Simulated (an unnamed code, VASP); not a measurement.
# SnS in two plane-wave programs

Aim: how closely do two programs agree when they are given the same cell, functional and k mesh? Of the first pair: The cell is taken from a series of runs on this material, whose earlier steps may have relaxed, scaled, displaced or heated it; both programs get it as it stands.

Calculated with the unnamed code; plane waves, with VASP 6.6.1 beside it; PBEsol with D3(BJ).

### Step 1. The starting structure

It takes space group Pnma (No. 62, orthorhombic). Conventional cell: a = 10.905 Å, b = 3.954 Å, c = 4.110 Å, α = 90.00°, β = 90.00°, γ = 90.00°. Nearest to S lie 5 Sn at 2.61 to 3.08 Å. Sn has 5 S at 2.61 to 3.08 Å nearest. Farther neighbours and most contacts between anions are not listed.

### Step 2. The unnamed code: relaxation of cell and atoms, PBEsol with D3(BJ), pair 1

The unnamed code runs on its PAW soft_1 files.

The relaxed volume is the usual yardstick between codes: in a stiff, nearly cubic crystal its relative difference is about their pressure difference at one cell divided by the bulk modulus.

Contents of input.yaml:

```yaml
crystal:
  lattice:
    - [10.9052878767, 0.0, 0.0]
    - [0.0, 3.9535439703, 0.0]
    - [0.0, 0.0, 4.1101939401]
  atoms:
    - { symbol: S, position: [0.8552478388, 0.25, 0.4759666748] }
    - { symbol: S, position: [0.6447521612, 0.75, 0.9759666748] }
    - { symbol: S, position: [0.3552478388, 0.25, 0.0240333252] }
    - { symbol: S, position: [0.1447521612, 0.75, 0.5240333252] }
    - { symbol: Sn, position: [0.1172433573, 0.25, 0.0927083826] }
    - { symbol: Sn, position: [0.3827566427, 0.75, 0.5927083826] }
    - { symbol: Sn, position: [0.6172433573, 0.25, 0.4072916174] }
    - { symbol: Sn, position: [0.8827566427, 0.75, 0.9072916174] }
kpoints:
  mp_grid: { grid: [4, 8, 8] }
hamiltonian:
  xc: pbesol
  dispersion: d3bj
  pseudopotentials: { kind: paw, paw: { folder: soft_1 }, xc_functional: pbe }
scf:
  occupations: { method: fixed }
output:
  forces: true
  stress: true
  eigenvalues: true
relax:
  adjacent_minimum: "off"
  f_tol: 0.001
  max_steps: 60
  cell: { stress_tol: 0.01 }
```

On the command line:

```
> dft run input.yaml --threads 4 --pin off --max-ram 16384MiB --backend cpu --events-out ev --progress --plain --runs-dir out
```

Numbers of over 12 decimals in the logs are rounded to 6 here.

What it wrote:

```text
Engine: dft, x86_64-unknown-linux-gnu
Pseudopotentials: kind: paw
Pseudopotential: S, paw, valence charge 6, recommended cutoff 420 eV (normal), soft_1/S.paw
Pseudopotential: Sn, paw, valence charge 14, recommended cutoff 420 eV (normal), soft_1/Sn.paw
Functional definition: PBEsol
  exchange = pbesol_x
  correlation = pbesol_c
Crystal: 8 atoms, lattice volume = 177.209 Å³
Basis set: ecut = 420 eV, 3489 PW (Γ), exchange–correlation on 150×54×60 points (8 copies of the dense FFT grid, shifted against one another)
Bands: 48, of which v1, the nominal top of the filled ones, is band 40 counted from 1 (39 counted from 0)
Symmetry: 8 space group operations
Space group: Pnma (ITA 62), of the structure as read, at distance tolerance 5.6e-5 Å
k-points: 75 of 256
Non-local potential: S, projectors of the file, l = 0: 2, l = 1: 2, l = 2: 1
Non-local potential: Sn, projectors of the file, l = 0: 2, l = 1: 2, l = 2: 2, l = 3: 1
PAW form: soft (Blöchl's): semilocal exchange-correlation on the pseudo side does not see the compensation charge
PAW frozen core: S, regenerated for the run's functional, and the local potential with it (the file was generated under x = pbe(κ = 0.804, μ = 0.219515), c = pbe(β = 0.066725))
PAW frozen core: Sn, regenerated for the run's functional, and the local potential with it (the file was generated under x = pbe(κ = 0.804, μ = 0.219515), c = pbe(β = 0.066725))
PAW one-centre angular grid: S, 110 points (default); XC on 64 Gauss nodes
PAW one-centre angular grid: Sn, 590 points (default); XC on 64 Gauss nodes
Initial density: superposition of atomic densities (chi_scale 0.1, normalization cell, long waves kept (reshape's long-wave potential 0.02 eV rms))
Initial wavefunctions: pseudopotential atomic-orbital guess
Functional: x = pbesol(κ = 0.804, μ = 0.123457), c = pbesol(β = 0.046)
SCF iter   1: F=—  HF=-27345.701437 eV  |F-HF|=—  |Δ(HF+E_count)|=         —  Δρ=2.17e-2  dr2=9.63e-1  ethr=3.10e-3  ⟨swp⟩=5.0  Hψ=12650  notcnv=0  defer=332
preconditioner: auto → Resta (q_TF=auto, 2.390 Å⁻¹)  ε∞=3.3  [insulator: Δε(μ)=0.527 eV  Ē_g=16.454 eV  n_scr=48 (ndim 8)  ℏωp=24.9 eV  f_vac=0.000  ε∞_Penn≈3.3]
SCF iter   2: F=—  HF=-27345.503327 eV  |F-HF|=—  |Δ(HF+E_count)|=   1.98e-1  Δρ=1.14e-2  dr2=2.10e-1  ethr=1.20e-3  ⟨swp⟩=3.1  Hψ=7061  notcnv=0  defer=436
SCF iter   3: F=—  HF=-27345.472573 eV  |F-HF|=—  |Δ(HF+E_count)|=   3.08e-2  Δρ=2.45e-3  dr2=9.21e-3  ethr=2.63e-4  ⟨swp⟩=3.0  Hψ=6432  notcnv=0  defer=437
SCF iter   4: F=—  HF=-27345.473059 eV  |F-HF|=—  |Δ(HF+E_count)|=   4.86e-4  Δρ=3.69e-4  dr2=2.22e-4  ethr=1.15e-5  ⟨swp⟩=3.2  Hψ=5743  notcnv=0  defer=441
SCF iter   5: F=—  HF=-27345.473178 eV  |F-HF|=—  |Δ(HF+E_count)|=   1.19e-4  Δρ=1.11e-4  dr2=2.14e-5  ethr=2.77e-7  ⟨swp⟩=2.6  Hψ=6434  notcnv=0  defer=436
SCF iter   6: F=—  HF=-27345.473191 eV  |F-HF|=—  |Δ(HF+E_count)|=   1.36e-5  Δρ=3.63e-5  dr2=2.61e-6  ethr=2.68e-8  ⟨swp⟩=2.0  Hψ=6588  notcnv=0  defer=322
SCF iter   7: F=—  HF=-27345.473191 eV  |F-HF|=—  |Δ(HF+E_count)|=   5.38e-7  Δρ=6.90e-6  dr2=1.04e-7  ethr=1.25e-10  ⟨swp⟩=13.6  Hψ=24477  notcnv=0
SCF iter   8: F=-27345.473191 eV  HF=-27345.473191 eV  |F-HF|=2.82e-9  |Δ(HF+E_count)|=   3.24e-8  Δρ=2.42e-6  dr2=1.06e-8  ethr=1.25e-10  ⟨swp⟩=5.1  Hψ=12611  notcnv=0
SCF 1 converged in 8 iterations: F = -27345.473191 eV  dr2 = 1.06e-8
  greatest PAW one-centre occupation: 0.992 electrons in one spin orbital (limit 2), on the Sn atom at site 6 (counted from 0), in its partial waves of l = 2
relax step   1: F+E_penalty+E_count = -27345.47319082 eV  Δ(F+E_penalty+E_count) = +0.000e0 eV  max|allowed force component| = 3.204e-3 eV/Å  Δτ_max = 0.0000 Å  P = +0.016 GPa  Ω = 177.209 Å³  (8 SCF iters, dr2 threshold 1.00e-7 eV, accepted)
[...]
relax step   3: F+E_penalty+E_count = -27345.47319005 eV  Δ(F+E_penalty+E_count) = -4.183e-6 eV  max|allowed force component| = 1.696e-3 eV/Å  Δτ_max = 0.0011 Å  P = -0.009 GPa  Ω = 177.267 Å³  energy of the carried Pulay correction = -6.486e-6 eV  (4 SCF iters, dr2 threshold 9.53e-10 eV, accepted)
[...]
relax step   4: F+E_penalty+E_count = -27345.47319347 eV  Δ(F+E_penalty+E_count) = -3.423e-6 eV  max|allowed force component| = 7.802e-4 eV/Å  Δτ_max = 0.0008 Å  P = -0.003 GPa  Ω = 177.258 Å³  energy of the carried Pulay correction = -5.571e-6 eV  (4 SCF iters, dr2 threshold 4.84e-10 eV, accepted)
[...]
relax step   5: F+E_penalty+E_count = -27345.47319882 eV  Δ(F+E_penalty+E_count) = -5.352e-6 eV  max|allowed force component| = 7.825e-4 eV/Å  Δτ_max = 0.0000 Å  P = -0.003 GPa  Ω = 177.258 Å³  stress off target by 7.85e-3 GPa  SCF on the basis re-selected at this cell (its energy is not comparable with the rows above)  (6 SCF iters)
basis re-selected at this cell: Δ(F+E_penalty+E_count) = -5.352e-6 eV, ΔP = +0.000 GPa vs the last step (what re-selecting the basis moved, of the pressure what is left beyond the Pulay correction that the steps carried, after the strain that the cell walked since its last selection, with what the two solves' SCF thresholds leave and, on support functions, any second-order correction that the steps lacked; it is no m [...]
SCF converged after 6 iterations
Free energy (F): -27345.473199 eV
Harris-Foulkes:  -27345.473199 eV  (|F-HF|=3.64e-12)
Internal energy: -27345.473199 eV  (E = F + TS)
E sigma→0 (E₀):  -27345.473199 eV
Fermi energy:    9.598243 eV
--- Per-component energies (eV) ---
  E_band       = -318.603812
  E_kinetic    = 1093.216095
  E_local      = -4634.829801  (includes V_loc(G=0)·N_el)
  E_nonlocal   = 728.344252
  E_hartree    = 2237.744673
  E_xc         = -853.686945
  E_vxc        = -655.107112  (∫ρ·V_xc dr)
  E_paw        = -19548.378541  (= ΣΔE_a)
  E_vpaw       = -1325.717727  (= ΣTr[D̂ρ^β])
  E_aug_tail   = 0.001162  (compensation charges beyond the density's cutoff)
  E_ewald      = -6366.591095
  E_disp       = -2.680155  (pairwise vdW)
  E_core_change = 1.387156  (= ΣΔE_core)
  E_smearing   = -0.000000  (= −TS)
  E_closure    = -0.000000  (closes the sum)
  Σ components = -27345.473199   (vs F -27345.473199, Δ=0.00e0)
--- Forces (eV/Å), atoms counted from 1 ---
  atom   1  S     -0.00041672     0.00000000     0.00078249
  atom   2  S      0.00041672     0.00000000     0.00078249
  atom   3  S     -0.00041672     0.00000000    -0.00078249
  atom   4  S      0.00041672     0.00000000    -0.00078249
  atom   5  Sn    -0.00027499     0.00000000     0.00058504
  atom   6  Sn     0.00027499     0.00000000     0.00058504
  atom   7  Sn    -0.00027499     0.00000000    -0.00058504
  atom   8  Sn     0.00027499     0.00000000    -0.00058504
  max |Σ_I F_I| component: 2.17e-19 eV/Å
--- Stress (GPa, compression-positive) ---
        0.003877       0.000000       0.000000
        0.000000      -0.007851       0.000000
        0.000000       0.000000      -0.005197
  P = ⅓ Tr σ = -0.0031 GPa (-0.031 kbar)
--- Band table (eV; the first three rows and the last of 75) ---
  k-point 0: bands = [... 36 lower, 7.3746, 8.1119, 8.6176, 8.7092, 10.0489, 12.5024, 12.5875, 12.7861, ... 4 higher]
  k-point 1: bands = [... 36 lower, 7.4263, 8.4592, 8.5101, 8.7483, 10.1055, 12.0306, 12.6851, 12.6877, ... 4 higher]
  k-point 2: bands = [... 36 lower, 8.1166, 8.3982, 8.7148, 9.2161, 10.5116, 10.9202, 11.7041, 12.0295, ... 4 higher]
  k-point 74: bands = [... 36 lower, 7.5980, 7.5980, 7.5980, 7.5980, 11.9451, 11.9451, 11.9451, 11.9451, ... 4 higher]
--- Relaxed structure (4 steps of the walk, 4 accepted, 1 SCFs on fresh bases) ---
  F+E_penalty+E_count = -27345.47319882 eV   max|allowed force component| = 7.825e-4 eV/Å   (the final SCF, on the basis selected at the relaxed cell)
  cell:  # Å, volume = 177.2585 Å³
    - [10.904466, 0.0, 0.0]
    - [0.0, 3.953261, 0.0]
    - [0.0, 0.0, 4.111943]
  atoms:
    - { symbol: S, position: [0.855281, 0.25, 0.475820] }
    - { symbol: S, position: [0.644719, 0.75, 0.975820] }
    - { symbol: S, position: [0.355281, 0.25, 0.024180] }
    - { symbol: S, position: [0.144719, 0.75, 0.524180] }
    - { symbol: Sn, position: [0.117194, 0.25, 0.093148] }
    - { symbol: Sn, position: [0.382806, 0.75, 0.593148] }
    - { symbol: Sn, position: [0.617194, 0.25, 0.406852] }
    - { symbol: Sn, position: [0.882806, 0.75, 0.906852] }
```

Wall time 14 s (4 threads of AMD EPYC 9R45 (Zen 5), shared host); peak memory 0.86 GiB.

### Step 3. VASP: relaxation of cell and atoms, PBEsol with D3(BJ), pair 1

The same cell, functional and mesh now go to VASP, with its own data sets.

Lines of VASP's logs that name or quote its potential files are left out.

Contents of INCAR:

```
SYSTEM = SnS
PREC = Accurate
ENCUT = 500
EDIFF = 1E-07
NELM = 120
ISMEAR = 0
SIGMA = 0.01
LREAL = .FALSE.
ALGO = Normal
GGA = PS
IVDW = 12
NBANDS = 49
LORBIT = 11
LWAVE = .FALSE.
LCHARG = .FALSE.
ISIF = 3
IBRION = 2
NSW = 80
EDIFFG = -0.005
LASPH = .TRUE.
GGA_COMPAT = .FALSE.
NELMIN = 4
EFERMI = MIDGAP
KPAR = 2
```

Contents of POSCAR:

```
SnS
1.0
   10.9052880000      0.0000000000      0.0000000000
    0.0000000000      3.9535440000      0.0000000000
    0.0000000000      0.0000000000      4.1101940000
S Sn
4 4
Direct
    0.8552478394      0.2500000000      0.4759665845
    0.6447521606      0.7500000000      0.9759665845
    0.3552478394      0.2500000000      0.0240334155
    0.1447521606      0.7500000000      0.5240334155
    0.1172433960      0.2500000000      0.0927082761
    0.3827566040      0.7500000000      0.5927082761
    0.6172433960      0.2500000000      0.4072917239
    0.8827566040      0.7500000000      0.9072917239
```

Contents of KPOINTS:

```
Automatic mesh
0
Gamma
4 8 8
0 0 0
```

PAW data sets: S and Sn_d (PBE family, release 64).

On the command line:

```
> mpirun -np 2 vasp_std
```

What it wrote:

```text
[banner, memory and clock lines left out]
running    2 mpi-ranks, on    1 nodes
 distrk:  each k-point on    1 cores,    2 groups
 distr:  one band on    1 cores,    1 groups

 POSCAR found type information on POSCAR S Sn
 POSCAR found :  2 types and       8 ions
|                                                                             |
|               ----> ADVICE to this user running VASP <----                  |
|                                                                             |
|     You enforced a specific xc type in the INCAR file but a different       |
|     [... a line on the potential file left out ...]
|     I HOPE YOU KNOW WHAT YOU ARE DOING!                                     |
|                                                                             |

 LDA part: xc-table for (Slater+PW92), standard interpolation
 POSCAR, INCAR and KPOINTS ok, starting setup
 FFT: planning ... GRIDC
 FFT: planning ... GRID_SOFT
 FFT: planning ... GRID
 WAVECAR not read
 entering main loop
       N       E                     dE             d eps       ncg     rms          rms(c)
DAV:   1     0.897409716486E+03    0.89741E+03   -0.36387E+04  7947   0.221E+03
DAV:   2     0.122553282791E+03   -0.77486E+03   -0.74989E+03  7350   0.632E+02
DAV:   3    -0.277849298535E+02   -0.15034E+03   -0.14314E+03  8730   0.213E+02
DAV:   4    -0.388761149899E+02   -0.11091E+02   -0.10881E+02  8830   0.581E+01
DAV:   5    -0.393134765224E+02   -0.43736E+00   -0.43600E+00  9002   0.119E+01    0.125E+01
DAV:   6    -0.383447477497E+02    0.96873E+00   -0.19966E+00 10246   0.788E+00    0.808E+00
DAV:   7    -0.383311917457E+02    0.13556E-01   -0.86763E-01 10294   0.380E+00    0.180E+00
DAV:   8    -0.383111984529E+02    0.19993E-01   -0.13681E-01 10014   0.228E+00    0.520E-01
DAV:   9    -0.383115093858E+02   -0.31093E-03   -0.13027E-02  8954   0.625E-01    0.120E-01
DAV:  10    -0.383115162247E+02   -0.68389E-05   -0.92247E-04 10126   0.172E-01    0.716E-02
DAV:  11    -0.383115393171E+02   -0.23092E-04   -0.19076E-04 10058   0.735E-02    0.305E-02
DAV:  12    -0.383115378545E+02    0.14626E-05   -0.29349E-05  9824   0.291E-02    0.815E-03
DAV:  13    -0.383115385398E+02   -0.68534E-06   -0.24474E-06  9003   0.907E-03    0.432E-03
DAV:  14    -0.383115384776E+02    0.62220E-07   -0.31681E-07  6895   0.433E-03
   1 F= -.40991679E+02 E0= -.40991679E+02  d E =-.409917E+02
 curvature:   0.00 expect dE= 0.000E+00 dE for cont linesearch  0.000E+00
 trial: gam= 0.00000 g(F)=  0.320E-04 g(S)=  0.152E-04 ort = 0.000E+00 (trialstep = 0.100E+01)
 search vector abs. value=  0.472E-04
 bond charge predicted
       N       E                     dE             d eps       ncg     rms          rms(c)
DAV:   1    -0.383126112943E+02   -0.10728E-02   -0.87785E-03 11345   0.572E-01    0.700E-02
DAV:   2    -0.383125517996E+02    0.59495E-04   -0.32476E-04  9659   0.158E-01    0.289E-02
DAV:   3    -0.383125305057E+02    0.21294E-04   -0.60495E-05  9761   0.688E-02    0.954E-03
DAV:   4    -0.383125275830E+02    0.29226E-05   -0.78136E-06  8859   0.192E-02    0.365E-03
DAV:   5    -0.383125266087E+02    0.97435E-06   -0.80815E-07  8970   0.637E-03    0.122E-03
DAV:   6    -0.383125265370E+02    0.71732E-07   -0.20664E-07  5033   0.479E-03
   2 F= -.40991707E+02 E0= -.40991707E+02  d E =-.277854E-04
 trial-energy change:   -0.000028  1 .order   -0.000028   -0.000047   -0.000009
 step:   1.2392(harm=  1.2392)  dis= 0.00055  next Energy=   -40.991709 (dE=-0.292E-04)
 reached required accuracy - stopping structural energy minimisation
```

Hardware: 2 MPI ranks of Intel Xeon Platinum 8488C (Sapphire Rapids), shared host.

From OUTCAR (step 3):

```text
ion  position               nearest neighbor table
   1  0.855  0.250  0.476-   7 2.61   8 2.67   8 2.67   8 3.08   8 3.08   5 3.26
   2  0.645  0.750  0.976-   8 2.61   7 2.67   7 2.67   7 3.08   7 3.08   6 3.26
   3  0.355  0.250  0.024-   5 2.61   6 2.67   6 2.67   6 3.08   6 3.08   7 3.26
   4  0.145  0.750  0.524-   6 2.61   5 2.67   5 2.67   5 3.08   5 3.08   8 3.26
   5  0.117  0.250  0.093-   3 2.61   4 2.67   4 2.67   4 3.08   4 3.08   1 3.26   8 3.32   8 3.32

  LATTYP: Found a simple orthorhombic cell.
 ALAT       =     3.9535440000
 B/A-ratio  =     1.0396226778
 C/A-ratio  =     2.7583575648

 Subroutine GETGRP returns: Found  8 space group operations
 (whereof  2 operations were pure point group operations)

The static configuration has the point symmetry S_2 .
 The point group associated with its full space group is D_2h.

 Found     75 irreducible k-points:

   k-points           NKPTS =     75   k-points in BZ     NKDIM =     75   number of bands    NBANDS=     49

   dimension x,y,z NGX =    80 NGY =   30 NGZ =   30
   dimension x,y,z NGXF=   160 NGYF=   60 NGZF=   60

   ENCUT  =  500.0 eV  36.75 Ry    6.06 a.u.  19.88  7.21  7.49*2*pi/ulx,y,z

   NELECT =      80.0000    total number of electrons

 k-points in reciprocal lattice and weights: Automatic mesh
   0.00000000  0.00000000  0.00000000       0.004
   0.25000000  0.00000000  0.00000000       0.008
   0.50000000  0.00000000  0.00000000       0.004
   0.00000000  0.12500000  0.00000000       0.008
   0.25000000  0.12500000  0.00000000       0.016
   0.50000000  0.12500000  0.00000000       0.008
   0.00000000  0.25000000  0.00000000       0.008
   0.25000000  0.25000000  0.00000000       0.016
   0.50000000  0.25000000  0.00000000       0.008
[...]
0.25000000  0.50000000  0.50000000       0.008
   0.50000000  0.50000000  0.50000000       0.004

 Edisp (eV)   -2.68014

 average (electrostatic) potential at core
       1 -84.3651       2 -84.3651       3 -84.3651       4 -84.3651       5 -99.4425
       6 -99.4425       7 -99.4425       8 -99.4425

 E-fermi :   7.5296

 k-point     1 :       0.0000    0.0000    0.0000
  band No.  band energies     occupation
    ...
     36       4.8852      2.00000
     37       5.0795      2.00000
     38       5.8250      2.00000
     39       6.3263      2.00000
     40       6.4184      2.00000
     41       7.7500      0.00000
     42      10.2209      0.00000
     43      10.3042      0.00000
     44      10.4993      0.00000
     45      10.7689      0.00000
    ...

 k-point     2 :       0.2500    0.0000    0.0000
  band No.  band energies     occupation
    ...
     36       4.7817      2.00000
     37       5.0005      2.00000
     38       5.0991      2.00000
     39       6.3570      2.00000
     40       6.4240      2.00000
     41       8.6512      0.00000
     42       9.9868      0.00000
     43      10.0720      0.00000
     44      10.6676      0.00000
     45      11.0259      0.00000
    ...

 k-point     3 :       0.5000    0.0000    0.0000
  band No.  band energies     occupation
    ...
     36       4.5837      2.00000
     37       4.7888      2.00000
     38       4.7888      2.00000
     39       6.4082      2.00000
     40       6.4082      2.00000
     41       9.8399      0.00000
     42       9.8399      0.00000
     43      10.0787      0.00000
     44      10.0787      0.00000
     45      11.2942      0.00000
    ...

 Edisp (eV)   -2.67918

  Total      -0.02854    -0.03056    -0.00268     0.00000     0.00000     0.00000
  in kB      -0.25798    -0.27624    -0.02421     0.00000     0.00000     0.00000
  external pressure =       -0.19 kB  Pullay stress =        0.00 kB

  energy-cutoff  :      500.00
  volume of cell :      177.27
      direct lattice vectors                 reciprocal lattice vectors
    10.905557277  0.000000000  0.000000000     0.091696369  0.000000000  0.000000000
     0.000000000  3.953673250 -0.000000000     0.000000000  0.252929349  0.000000000
     0.000000000  0.000000000  4.111426782     0.000000000  0.000000000  0.243224567

 POSITION                                       TOTAL-FORCE (eV/Angst)
 -----------------------------------------------------------------------------------
      9.32718      0.98842      1.95669         0.002043      0.000000     -0.001063
      7.03115      2.96525      4.01241        -0.002043     -0.000000     -0.001063
      3.87440      0.98842      0.09902         0.002043      0.000000      0.001063
      1.57837      2.96525      2.15473        -0.002043      0.000000      0.001063
      1.27816      0.98842      0.38085        -0.003196      0.000000     -0.002606
      4.17462      2.96525      2.43657         0.003196      0.000000     -0.002606
      6.73094      0.98842      1.67486        -0.003196     -0.000000      0.002606
      9.62739      2.96525      3.73057         0.003196     -0.000000      0.002606
 -----------------------------------------------------------------------------------
    total drift:                               -0.000000     -0.000000      0.000000

  FREE ENERGIE OF THE ION-ELECTRON SYSTEM (eV)
  ---------------------------------------------------
  free  energy   TOTEN  =       -40.9917072583 eV

  energy  without entropy=      -40.9917072583  energy(sigma->0) =      -40.99170726

 reached required accuracy - stopping structural energy minimisation

 total charge
# of ion       s       p       d       tot
------------------------------------------
    1        1.351   2.326   0.000   3.677
    2        1.351   2.326   0.000   3.677
    3        1.351   2.326   0.000   3.677
    4        1.351   2.326   0.000   3.677
    5        1.336   0.774  10.024  12.133
    6        1.336   0.774  10.024  12.133
    7        1.336   0.774  10.024  12.133
    8        1.336   0.774  10.024  12.133
--------------------------------------------------
tot         10.744  12.400  40.096  63.240

[... 3 further parts left out ...]
```

CONTCAR:

```
SnS
   1.00000000000000
    10.9055572767314004    0.0000000000000000    0.0000000000000000
     0.0000000000000000    3.9536732502661334   -0.0000000000000000
     0.0000000000000000    0.0000000000000000    4.1114267818167143
  S               Sn
     4     4
Direct
     0.8552688673391847    0.2500000000000000    0.4759158411424791
     0.6447311326608153    0.7500000000000000    0.9759158411424791
     0.3552688673391847    0.2500000000000000    0.0240841588575209
     0.1447311326608153    0.7500000000000000    0.5240841588575209
     0.1172029567714015    0.2500000000000000    0.0926332015375768
     0.3827970432285985    0.7500000000000000    0.5926332015375768
     0.6172029567714015    0.2500000000000000    0.4073667984624232
     0.8827970432285985    0.7500000000000000    0.9073667984624232
```

The run keeps the 8 symmetry operations of its start, so it cannot find a distortion of lower symmetry.

(Continued in part 2 of 2.)

[Lines on the potential files, build, host, timing and source positions are cut from VASP's logs without a mark.]

[Logs are printed without paths, hosts, clocks, repeated set-up lines and the standing remarks that a program may print on its own settings, such as how far it seeks lower states.]

[Hosts, paths, dates, database ids (printed as entryN), source tags and the programs' standing remarks are cut or masked in the printed files.]

[VASP runs that did not converge can be left out without a line of their own.]
